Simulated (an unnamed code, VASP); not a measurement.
# NaH: VASP beside the unnamed code, part 2 of 2

One calculation is typed for both programs; each brings its own data sets and cutoff. How far apart do they land? The cell is taken from a series of VASP runs on this material, whose earlier steps may have relaxed, scaled or displaced it; both programs get it as it stands.

VASP 6.6.1 and the unnamed code.

So far. Step 4 (Differences): The walks stopped with 0.01 GPa left in the unnamed code and -0.04 GPa in VASP; each walk ends within a tolerance, so the volume difference is uncertain by about these residues over the bulk modulus, most in soft cells.

**5. VASP: relaxation of cell and atoms, PBE**

Level of this step: PBE; plane waves and PAW (Na_pv, H) (VASP).

The relaxed volume is the usual yardstick between codes: its relative difference is about their pressure difference at one cell divided by the bulk modulus. The cell compared in this pair holds 28.02 Å³, against 27.43 Å³ for the pair before.

File INCAR:

```
SYSTEM = NaH
PREC = Accurate
ENCUT = 450
EDIFF = 1E-06
NELM = 100
ISMEAR = 0
SIGMA = 0.03
LREAL = .FALSE.
ALGO = Normal
GGA = PE
NBANDS = 10
LORBIT = 11
LWAVE = .FALSE.
LCHARG = .FALSE.
KPAR = 4
IBRION = 2
NSW = 50
ISIF = 3
EDIFFG = -0.006
```

File POSCAR:

```
NaH
1.0
    0.0000000000      2.4107955709      2.4107955709
    2.4107955709      0.0000000000      2.4107955709
    2.4107955709      2.4107955709      0.0000000000
Na H
1 1
Direct
    0.0000000000      0.0000000000      0.0000000000
    0.5000000000      0.5000000000      0.5000000000
```

File KPOINTS:

```
Automatic mesh
0
Gamma
8 8 8
0 0 0
```

The projector-augmented-wave data sets are Na_pv and H (PBE family, release 64).

Run with:

```console
mpirun -np 4 vasp_std
```

Numbers of over 12 decimals in the logs are rounded to 6 here.

Output:

```text
[banner, memory and clock lines left out]
running    4 mpi-ranks, on    1 nodes
[...]
LDA part: xc-table for (Slater+PW92), standard interpolation
 POSCAR, INCAR and KPOINTS ok, starting setup
[...]
entering main loop
       N       E                     dE             d eps       ncg     rms          rms(c)
DAV:   1     0.305615825089E+02    0.30562E+02   -0.44201E+03   588   0.746E+02
DAV:   2    -0.457234099355E+01   -0.35134E+02   -0.34743E+02   604   0.174E+02
DAV:   3    -0.550786004807E+01   -0.93552E+00   -0.93453E+00   706   0.301E+01
DAV:   4    -0.551315261162E+01   -0.52926E-02   -0.52919E-02   672   0.217E+00
[...]
DAV:  10    -0.508667474593E+01    0.13552E-04   -0.55743E-05   642   0.532E-02    0.423E-03
DAV:  11    -0.508667767561E+01   -0.29297E-05   -0.63352E-06   644   0.122E-02    0.345E-03
DAV:  12    -0.508667775558E+01   -0.79972E-07   -0.33370E-07   372   0.353E-03
   1 F= -.50866778E+01 E0= -.50866778E+01  d E =-.508668E+01
[...]
N       E                     dE             d eps       ncg     rms          rms(c)
DAV:   1    -0.508675421901E+01   -0.76543E-04   -0.17562E-03   630   0.747E-01    0.529E-02
DAV:   2    -0.508671733091E+01    0.36888E-04   -0.44117E-05   636   0.121E-01    0.269E-02
DAV:   3    -0.508669849315E+01    0.18838E-04   -0.22326E-05   626   0.830E-02    0.256E-03
DAV:   4    -0.508669649312E+01    0.20000E-05   -0.91520E-07   298   0.178E-02    0.290E-04
DAV:   5    -0.508669653201E+01   -0.38890E-07   -0.35646E-08   296   0.215E-03
   2 F= -.50866965E+01 E0= -.50866965E+01  d E =-.187764E-04
 trial-energy change:   -0.000019  1 .order   -0.000016   -0.000021   -0.000011
 step:   2.1009(harm=  2.1009)  dis= 0.00000  next Energy=    -5.086700 (dE=-0.220E-04)
 reached required accuracy - stopping structural energy minimisation
```

OUTCAR, selected parts (step 5):

```text
  Total       -0.0089089     -0.0089089     -0.0089089     -0.0000000      0.0000000      0.0000000
  in kB       -0.5099884     -0.5099884     -0.5099884     -0.0000000      0.0000000      0.0000000
  external PRESSURE =      -0.5099884 kB  Pullay stress =       0.0000000 kB

 POSITION                                       TOTAL-FORCE (eV/Angst)
 -----------------------------------------------------------------------------------
      4.81961      2.40981      2.40981        -0.000000      0.000000     -0.000000
      2.40981      2.40981      2.40981         0.000000     -0.000000      0.000000
 -----------------------------------------------------------------------------------
    total drift:                                0.000000      0.000000      0.000000

  FREE ENERGIE OF THE ION-ELECTRON SYSTEM (eV)
  ---------------------------------------------------
  free  energy   TOTEN  =        -5.0866965320 eV

  energy  without entropy=       -5.0866965320  energy(sigma->0) =       -5.08669653

[... 2 parts as in an earlier step ...]

[... 2 further parts left out ...]
[key lines of the parts left out:]
E-fermi :  -0.8794
```

**6. The unnamed code: relaxation of cell and atoms, PBE**

The same cell, functional, mesh and smearing now go to the unnamed code, which takes its cutoff from its data sets.

The cell is taken from a series of VASP runs on this material, whose earlier steps may have relaxed, scaled or displaced it; both programs get it as it stands.

File input.yaml:

```yaml
crystal:
  lattice:
    - [0.0, 2.4107955709, 2.4107955709]
    - [2.4107955709, 0.0, 2.4107955709]
    - [2.4107955709, 2.4107955709, 0.0]
  atoms:
    - { symbol: Na, position: [0.0, 0.0, 0.0] }
    - { symbol: H, position: [0.5, 0.5, 0.5] }
hamiltonian:
  xc: pbe
  pseudopotentials: { kind: paw }
kpoints:
  mp_grid: { grid: [8, 8, 8] }
scf:
  occupations: { method: gaussian, width: 0.03 }
relax:
  f_tol: 0.01
  max_steps: 60
  cell: { stress_tol: 0.05 }
output:
  forces: true
  stress: true
```

Run with:

```console
dft run input.yaml --threads 4 --pin off --max-ram 9216MiB --backend cpu --events-out ev --progress --plain --runs-dir out
```

Output:

```text
[...]
Crystal: 2 atoms, lattice volume = 28.023 Å³
Basis set: ecut = 420 eV, 537 PW (Γ), exchange–correlation on 48×48×48 points (8 copies of the dense FFT grid, shifted against one another)
Bands: 9, of which v1, the nominal top of the filled ones, is band 5 counted from 1 (4 counted from 0)
Symmetry: 48 space group operations
[...]
k-points: 29 of 512
[...]
0.019213       0.000000       0.000000
        0.000000       0.019213       0.000000
        0.000000       0.000000       0.019213
  P = ⅓ Tr σ = 0.0192 GPa (0.192 kbar)
--- Relaxed structure (2 steps of the walk, 2 accepted, 1 SCFs on fresh bases) ---
[...]
cell:  # Å, volume = 28.1799 Å³
    - [0, 2.415292, 2.415292]
    - [2.415292, 0, 2.415292]
    - [2.415292, 2.415292, 0]
  atoms:
    - { symbol: Na, position: [0, 0, 0] }
    - { symbol: H, position: [0.5, 0.5, 0.5] }
[key lines of the parts left out:]
SCF converged after 5 iterations
Free energy (F): -1502.680569 eV
Fermi energy:    2.714815 eV
```

Elapsed: 0.69 s, on 4 threads of Arm Neoverse V1, shared host; peak memory 0.26 GiB.

**7. Side by side**

Compared:

| quantity | unnamed code | VASP | difference |
| --- | --- | --- | --- |
| volume (Å³) | 28.18 | 27.99 | +0.68 % |
| edge a after relaxation, in the typed setting (Å) | 3.416 | 3.408 | +0.23 % |

The walks stopped with 0.02 GPa left in the unnamed code and -0.05 GPa in VASP; each walk ends within a tolerance, so the volume difference is uncertain by about these residues over the bulk modulus, most in soft cells.

**8. What came out**

```yaml
difference_in_volume_relaxation_of_cell_and_atoms_pbesol: 0.67 %
difference_in_volume_relaxation_of_cell_and_atoms_pbe: 0.68 %
```

The difference in volume is 0.68 % (relaxation of cell and atoms, PBE), within the 1.2 % picked in this series as the mark of a large difference, as far as the stopping tolerances let one tell. Such differences can come from data sets, numerical settings and the points named under the comparisons, not from the functional's error against experiment.

[Lines on the potential files, build, host, timing and source positions are cut from VASP's logs without a mark.]

[Logs are printed without paths, hosts, clocks, repeated set-up lines and the standing remarks that a program may print on its own settings, such as how far it seeks lower states.]

[Hosts, paths, dates, database ids (printed as entryN), source tags and the programs' standing remarks are cut or masked in the printed files.]
